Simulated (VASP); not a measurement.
# InAg3 (Pm-3m) in VASP: a series of runs

The runs below take InAg3 through single point, with PBEsol.

Program: VASP 6.6.1. These are calculated values, not measurements. Logs are shortened: lines on timing, memory, paths and dates and some standing lists are left out, and cuts for length are marked.

**1. The structure**

It takes space group Pm-3m (No. 221, cubic). Conventional cell: a = 4.074 Å, b = 4.074 Å, c = 4.074 Å, α = 90.00°, β = 90.00°, γ = 90.00°. In (site symmetry m-3m) has 12 Ag at 2.88 Å as nearest neighbours. Ag (site symmetry 4/mmm) has 4 In at 2.88 Å and 8 Ag at 2.88 Å as nearest neighbours.

**2. Single point, PBEsol**

INCAR reads:

```
SYSTEM = InAg3
PREC     = Accurate       ! precision mode
ENCUT    = 520            ! plane-wave cutoff, eV
EDIFF    = 1E-6           ! SCF threshold, eV
ISMEAR   = 0              ! smearing method
SIGMA    = 0.15           ! smearing width, eV
LREAL    = .False.        ! projectors in reciprocal space
LASPH    = .True.         ! aspherical terms in the spheres
NELM     = 60             ! most SCF steps
ALGO     = Normal         ! electronic algorithm
ISIF     = 2              ! what is computed and relaxed
LWAVE    = .False.        ! write WAVECAR
LCHARG   = .False.        ! write CHGCAR
GGA      = PS             ! functional
NBANDS   = 31             ! bands
```

KPOINTS reads:

```
regular mesh
0
Gamma
  6 6 6
  0 0 0
```

POSCAR reads:

```
InAg3
1.0
    4.0737491404      0.0000000000      0.0000000000
    0.0000000000      4.0737491404      0.0000000000
    0.0000000000      0.0000000000      4.0737491404
In Ag
1 3
Direct
    0.0000000000      0.0000000000      0.0000000000
    0.0000000000      0.5000000000      0.5000000000
    0.5000000000      0.0000000000      0.5000000000
    0.5000000000      0.5000000000      0.0000000000
```

Potentials or basis: VASP PAW PBE potentials, release 64 (In_d, Ag).

Started as:

```bash
> cat potpaw_PBE.64/In_d/POTCAR potpaw_PBE.64/Ag/POTCAR > POTCAR
> mpirun -np 1 vasp_std > vasp.out
```

OUTCAR:

```text
SYSTEM = InAg3
   PREC = Accurate
   ENCUT = 520
   EDIFF = 1E-6
   ISMEAR = 0
   LREAL = .False.
   LASPH = .True.
   NELM = 60
   ISIF = 2
   GGA = PS

 ion  position               nearest neighbor table
   1  0.000  0.000  0.000-   2 2.88   3 2.88   4 2.88   2 2.88   3 2.88   2 2.88   4 2.88   2 2.88
                             3 2.88   4 2.88   3 2.88   4 2.88
   2  0.000  0.500  0.500-   1 2.88   3 2.88   4 2.88   1 2.88   4 2.88   1 2.88   3 2.88   1 2.88
                             3 2.88   4 2.88   4 2.88   3 2.88
   3  0.500  0.000  0.500-   1 2.88   2 2.88   4 2.88   1 2.88   4 2.88   2 2.88   4 2.88   4 2.88
                             1 2.88   2 2.88   1 2.88   2 2.88
   4  0.500  0.500  0.000-   1 2.88   2 2.88   3 2.88   2 2.88   3 2.88   1 2.88   3 2.88   3 2.88
                             1 2.88   2 2.88   2 2.88   1 2.88

  LATTYP: Found a simple cubic cell.
 ALAT       =     4.0737491404

  Lattice vectors:

 A1 = (   4.0737491404,   0.0000000000,   0.0000000000)
 A2 = (   0.0000000000,   4.0737491404,   0.0000000000)
 A3 = (   0.0000000000,   0.0000000000,   4.0737491404)

Analysis of symmetry for initial positions (statically):
=====================================================================
 Subroutine PRICEL returns:
 Original cell was already a primitive cell.

 Routine SETGRP: Setting up the symmetry group for a
 simple cubic supercell.

 Subroutine GETGRP returns: Found 48 space group operations
 (whereof 48 operations were pure point group operations)
 out of a pool of 48 trial point group operations.

The static configuration has the point symmetry O_h .

Analysis of symmetry for dynamics (positions and initial velocities):
=====================================================================
 Subroutine PRICEL returns:
 Original cell was already a primitive cell.

 Routine SETGRP: Setting up the symmetry group for a
 simple cubic supercell.

 Subroutine GETGRP returns: Found 48 space group operations
 (whereof 48 operations were pure point group operations)
 out of a pool of 48 trial point group operations.

The dynamic configuration has the point symmetry O_h .

 Subroutine INISYM returns: Found 48 space group operations
 (whereof 48 operations are pure point group operations),
 and found     1 'primitive' translations

----------------------------------------------------------------------------------------

                                     Primitive cell

  volume of cell :      67.6056

  direct lattice vectors                    reciprocal lattice vectors
     4.073749140  0.000000000  0.000000000     0.245474124  0.000000000  0.000000000
     0.000000000  4.073749140  0.000000000     0.000000000  0.245474124  0.000000000
     0.000000000  0.000000000  4.073749140     0.000000000  0.000000000  0.245474124

  length of vectors
     4.073749140  4.073749140  4.073749140     0.245474124  0.245474124  0.245474124

  position of ions in fractional coordinates (direct lattice)
     0.000000000  0.000000000  0.000000000
     0.000000000  0.500000000  0.500000000
     0.500000000  0.000000000  0.500000000
     0.500000000  0.500000000  0.000000000

  ion indices of the primitive-cell ions
   primitive index   ion index
                 1           1
                 2           2
                 3           3
                 4           4

----------------------------------------------------------------------------------------

 KPOINTS: regular mesh

Automatic generation of k-mesh.
 Grid dimensions read from file:
 generate k-points for:    6    6    6

 Generating k-lattice:

  Cartesian coordinates                     Fractional coordinates (reciprocal lattice)
     0.040912354  0.000000000  0.000000000     0.166666667  0.000000000  0.000000000
     0.000000000  0.040912354  0.000000000     0.000000000  0.166666667  0.000000000
     0.000000000  0.000000000  0.040912354     0.000000000  0.000000000  0.166666667

  Length of vectors
     0.040912354  0.040912354  0.040912354

  Shift w.r.t. Gamma in fractional coordinates (k-lattice)
     0.000000000  0.000000000  0.000000000

 Subroutine IBZKPT returns following result:
 ===========================================

 Found     20 irreducible k-points:

 Following reciprocal coordinates:
            Coordinates               Weight
  0.000000  0.000000  0.000000      1.000000
  0.166667  0.000000  0.000000      6.000000
  0.333333  0.000000  0.000000      6.000000
  0.500000  0.000000  0.000000      3.000000
  0.166667  0.166667  0.000000     12.000000
  0.333333  0.166667  0.000000     24.000000
[... 12 lines left out ...]
  0.500000  0.500000  0.333333      6.000000
  0.500000  0.500000  0.500000      1.000000
   k-points           NKPTS =     20   k-points in BZ     NKDIM =     20   number of bands    NBANDS=     31
   number of dos      NEDOS =    301   number of ions     NIONS =      4
   total plane-waves  NPLWV =  27000
   dimension x,y,z NGX =    30 NGY =   30 NGZ =   30
   dimension x,y,z NGXF=    60 NGYF=   60 NGZF=   60
   ions per type =               1   3
   NGX,Y,Z   is equivalent  to a cutoff of  12.24, 12.24, 12.24 a.u.
   NGXF,Y,Z  is equivalent  to a cutoff of  24.49, 24.49, 24.49 a.u.
 SYSTEM =  InAg3
   PREC   = accura    normal or accurate (medium, high low for compatibility)
   ISTART =      0    job   : 0-new  1-cont  2-samecut
   ICHARG =      2    charge: 1-file 2-atom 10-const
   ISPIN  =      1    spin polarized calculation?
   LNONCOLLINEAR =      F non collinear calculations
   LSORBIT =      F    spin-orbit coupling
   LASPH  =      T    aspherical Exc in radial PAW
   ENCUT  =  520.0 eV  38.22 Ry    6.18 a.u.   7.57  7.57  7.57*2*pi/ulx,y,z
   NELM   =     60;   NELMIN=  2; NELMDL= -5     # of ELM steps
   EDIFF  = 0.1E-05   stopping-criterion for ELM
   LREAL  =      F    real-space projection
[... 7 lines left out ...]
   TEBEG  =    0.0;   TEEND  =   0.0 temperature during run
   PSTRESS=    0.0 pullay stress
   NELECT =      46.0000    total number of electrons
   NUPDOWN=      -1.0000    fix difference up-down
   EMIN   =  10.00;   EMAX   =-10.00  energy-range for DOS
   EFERMI =   0.00;   METHOD = LEGACY
   ISMEAR =     0;   SIGMA  =   0.15  broadening in eV -4-tet -1-fermi 0-gaus
   EFERMI_NEDOS =   21; number of points for ismear=-14 and -15
   IALGO  =     38    algorithm
   IMIX   =      4    mixing-type and parameters
     AMIX     =   0.40;   BMIX     =  1.00
     AMIX_MAG =   1.60;   BMIX_MAG =  1.00
  volume/ion in A,a.u.               =      16.90       114.06
  Fermi-wavevector in a.u.,A,eV,Ry     =   1.439903  2.721022 28.209230  2.073320
  Thomas-Fermi vector in A             =   2.558707
   LORBIT       =      0    0 simple, 1 ext, 2 COOP (PROOUT), +10 PAW based schemes
   GGA     = PS    functional components
   LHFCALC =     F    Hartree Fock is set to
   AEXX    =    0.0000 exact exchange contribution
   IVDW    =     0    specifies the selected vdW correction
   LEPSILON=     F    determine dielectric tensor
   LRPA    =     F    only Hartree local field effects (RPA)
 non-spin polarized calculation
 Gauss-broadening in eV      SIGMA  =   0.15
  energy-cutoff  :      520.00
  volume of cell :       67.61
 maximum number of plane-waves:      1856
   NGX = 15   NGY = 15   NGZ = 15

 number of electron      45.9999980 magnetization

 Free energy of the ion-electron system (eV)
  ---------------------------------------------------
  ext. energy  EPLUGINS =         0.00000000
  ---------------------------------------------------
  free energy    TOTEN  =       -13.10293593 eV

  energy without entropy =      -13.09256142  energy(sigma->0) =      -13.09774867

 E-fermi :   9.9787     XC(G=0): -12.5376

 val. band max:        9.8030147074   @ k =   0.5000   0.3333   0.1667
 cond. band min:      10.0481895289   @ k =   0.3333   0.1667   0.0000
 fundamental gap:      0.2451748214
 Fermi energy:         9.9786919691

 k-point     1 :       0.0000    0.0000    0.0000
  band No.  band energies     occupation
      1      -4.9381      2.00000
      2      -4.9381      2.00000
      3      -4.8921      2.00000
      4      -4.8921      2.00000
      5      -4.8921      2.00000
      6       0.0432      2.00000
[... 23 lines left out ...]
     30      18.2877      0.00000
     31      19.4225      0.00000

 k-point     2 :       0.1667    0.0000    0.0000
  band No.  band energies     occupation
      1      -4.9295      2.00000
      2      -4.9122      2.00000
      3      -4.8897      2.00000
      4      -4.8850      2.00000
      5      -4.8850      2.00000
      6       0.3188      2.00000
[... 23 lines left out ...]
     30      17.7882      0.00000
     31      18.4661      0.00000

 k-point     3 :       0.3333    0.0000    0.0000
  band No.  band energies     occupation
      1      -4.9125      2.00000
      2      -4.8848      2.00000
      3      -4.8708      2.00000
      4      -4.8708      2.00000
      5      -4.8603      2.00000
      6       1.0992      2.00000
[... 23 lines left out ...]
     30      16.9912      0.00000
     31      20.1076      0.00000

 k-point     4 :       0.5000    0.0000    0.0000
  band No.  band energies     occupation
      1      -4.9040      2.00000
      2      -4.8823      2.00000
      3      -4.8636      2.00000
      4      -4.8636      2.00000
      5      -4.8342      2.00000
      6       1.9186      2.00000
[... 499 lines left out ...]
     30      21.6514      0.00000
     31      22.7185      0.00000

 k-point    19 :       0.5000    0.5000    0.3333
  band No.  band energies     occupation
      1      -4.9302      2.00000
      2      -4.9152      2.00000
      3      -4.9152      2.00000
      4      -4.8098      2.00000
      5      -4.7871      2.00000
      6       1.8696      2.00000
[... 23 lines left out ...]
     30      23.4503      0.00000
     31      23.4504      0.00000

 k-point    20 :       0.5000    0.5000    0.5000
  band No.  band energies     occupation
      1      -4.9324      2.00000
      2      -4.9324      2.00000
      3      -4.9324      2.00000
      4      -4.7917      2.00000
      5      -4.7917      2.00000
      6       1.7286      2.00000
[... 23 lines left out ...]
     30      23.5460      0.00000
     31      23.5460      0.00000

------------------------ aborting loop because EDIFF is reached ----------------------------------------

  FORCE on cell =-STRESS in cart. coord.  units (eV):
  Direction    XX          YY          ZZ          XY          YZ          ZX
  --------------------------------------------------------------------------------------
  -------------------------------------------------------------------------------------
  Total        2.3125399      2.3125399      2.3125399     -0.0000000     -0.0000000      0.0000000
  in kB       54.8045938     54.8045938     54.8045938     -0.0000000     -0.0000000      0.0000000
  external PRESSURE =      54.8045938 kB  Pullay stress =       0.0000000 kB

 VOLUME and BASIS-vectors are now :
 -----------------------------------------------------------------------------
  energy-cutoff  :      520.00
  volume of cell :       67.61
      direct lattice vectors                 reciprocal lattice vectors
     4.073749140  0.000000000  0.000000000     0.245474124  0.000000000  0.000000000
     0.000000000  4.073749140  0.000000000     0.000000000  0.245474124  0.000000000
     0.000000000  0.000000000  4.073749140     0.000000000  0.000000000  0.245474124

 POSITION                                       TOTAL-FORCE (eV/Angst)
 -----------------------------------------------------------------------------------
      0.00000      0.00000      0.00000         0.000000      0.000000      0.000000
      0.00000      2.03687      2.03687         0.000000      0.000000      0.000000
      2.03687      0.00000      2.03687         0.000000      0.000000      0.000000
      2.03687      2.03687      0.00000         0.000000      0.000000      0.000000
 -----------------------------------------------------------------------------------
    total drift:                                0.000000      0.000000     -0.000000

  FREE ENERGIE OF THE ION-ELECTRON SYSTEM (eV)
  ---------------------------------------------------
  free  energy   TOTEN  =       -13.1029359325 eV

  energy  without entropy=      -13.0925614164  energy(sigma->0) =      -13.09774867
```

It took 28 s on 1 thread of Intel Xeon Platinum 8559C (Emerald Rapids), shared host; peak memory 0.18 GiB.

Results:

```
Free energy            : -13.1029 eV
Pressure               : 5.5 GPa
Band gap on the k mesh : none (metal or under the smearing width)
```

Caveat: the PAW data sets were made with another functional, which shifts forces and pressure a little.

**3. Single point, PBEsol**

This run uses another cell than the first one, of 17.44 Å³/atom, 1.032 times its volume.

INCAR reads:

```
SYSTEM = InAg3
PREC = Accurate ; ENCUT = 520
EDIFF = 1E-6 ; ISMEAR = 0
SIGMA = 0.15 ; LREAL = .FALSE.
LASPH = .TRUE. ; NELM = 60
ALGO = Normal ; ISIF = 2
LWAVE = .FALSE. ; LCHARG = .FALSE.
GGA = PS ; NBANDS = 31
```

KPOINTS reads:

```
regular mesh
0
G
  6 6 6
  0 0 0
```

POSCAR reads:

```
InAg3
1.0
    4.1161870814      0.0000000000      0.0000000000
    0.0000000000      4.1161870814      0.0000000000
    0.0000000000      0.0000000000      4.1161870814
In Ag
1 3
Direct
    0.0000000000      0.0000000000      0.0000000000
    0.0000000000      0.5000000000      0.5000000000
    0.5000000000      0.0000000000      0.5000000000
    0.5000000000      0.5000000000      0.0000000000
```

Potentials or basis: VASP PAW PBE potentials, release 64 (In_d, Ag).

Started as:

```bash
> cat potpaw_PBE.64/In_d/POTCAR potpaw_PBE.64/Ag/POTCAR > POTCAR
> mpirun -np 1 vasp_std > vasp.out
```

Run time: 20 s. Hardware: 1 thread of Intel Xeon Platinum 8559C (Emerald Rapids), shared host; peak memory 0.19 GiB.

The run converged. Its results:

| Item | Value |
| --- | --- |
| Free energy | -13.1501 eV |
| Pressure | 1.5 GPa |
| Band gap on the k mesh | none (metal or under the smearing width) |

Levels at points of the mesh, in eV from the Fermi level:
```tsv
k point	band 19	band 20	band 21	band 22	band 23	band 24	band 25	band 26	band 27	band 28
(0.00, 0.00, 0.00)	-3.30	-3.30	-3.30	-0.35	-0.35	-0.35	3.18	4.86	4.86	8.20
(0.50, 0.00, 0.00)	-4.39	-4.37	-3.92	-3.30	3.27	3.27	3.48	4.34	4.34	5.73
(0.50, 0.50, 0.00)	-4.42	-4.27	-3.18	-2.63	-1.72	-1.72	5.65	5.67	7.06	7.06
(0.50, 0.50, 0.50)	-3.54	-3.54	-2.49	-2.49	-2.49	-0.91	-0.34	2.02	2.02	2.02
```

Caveat: the PAW data sets were made with another functional, which shifts forces and pressure a little.

(Part 1 of 2 ends here.)
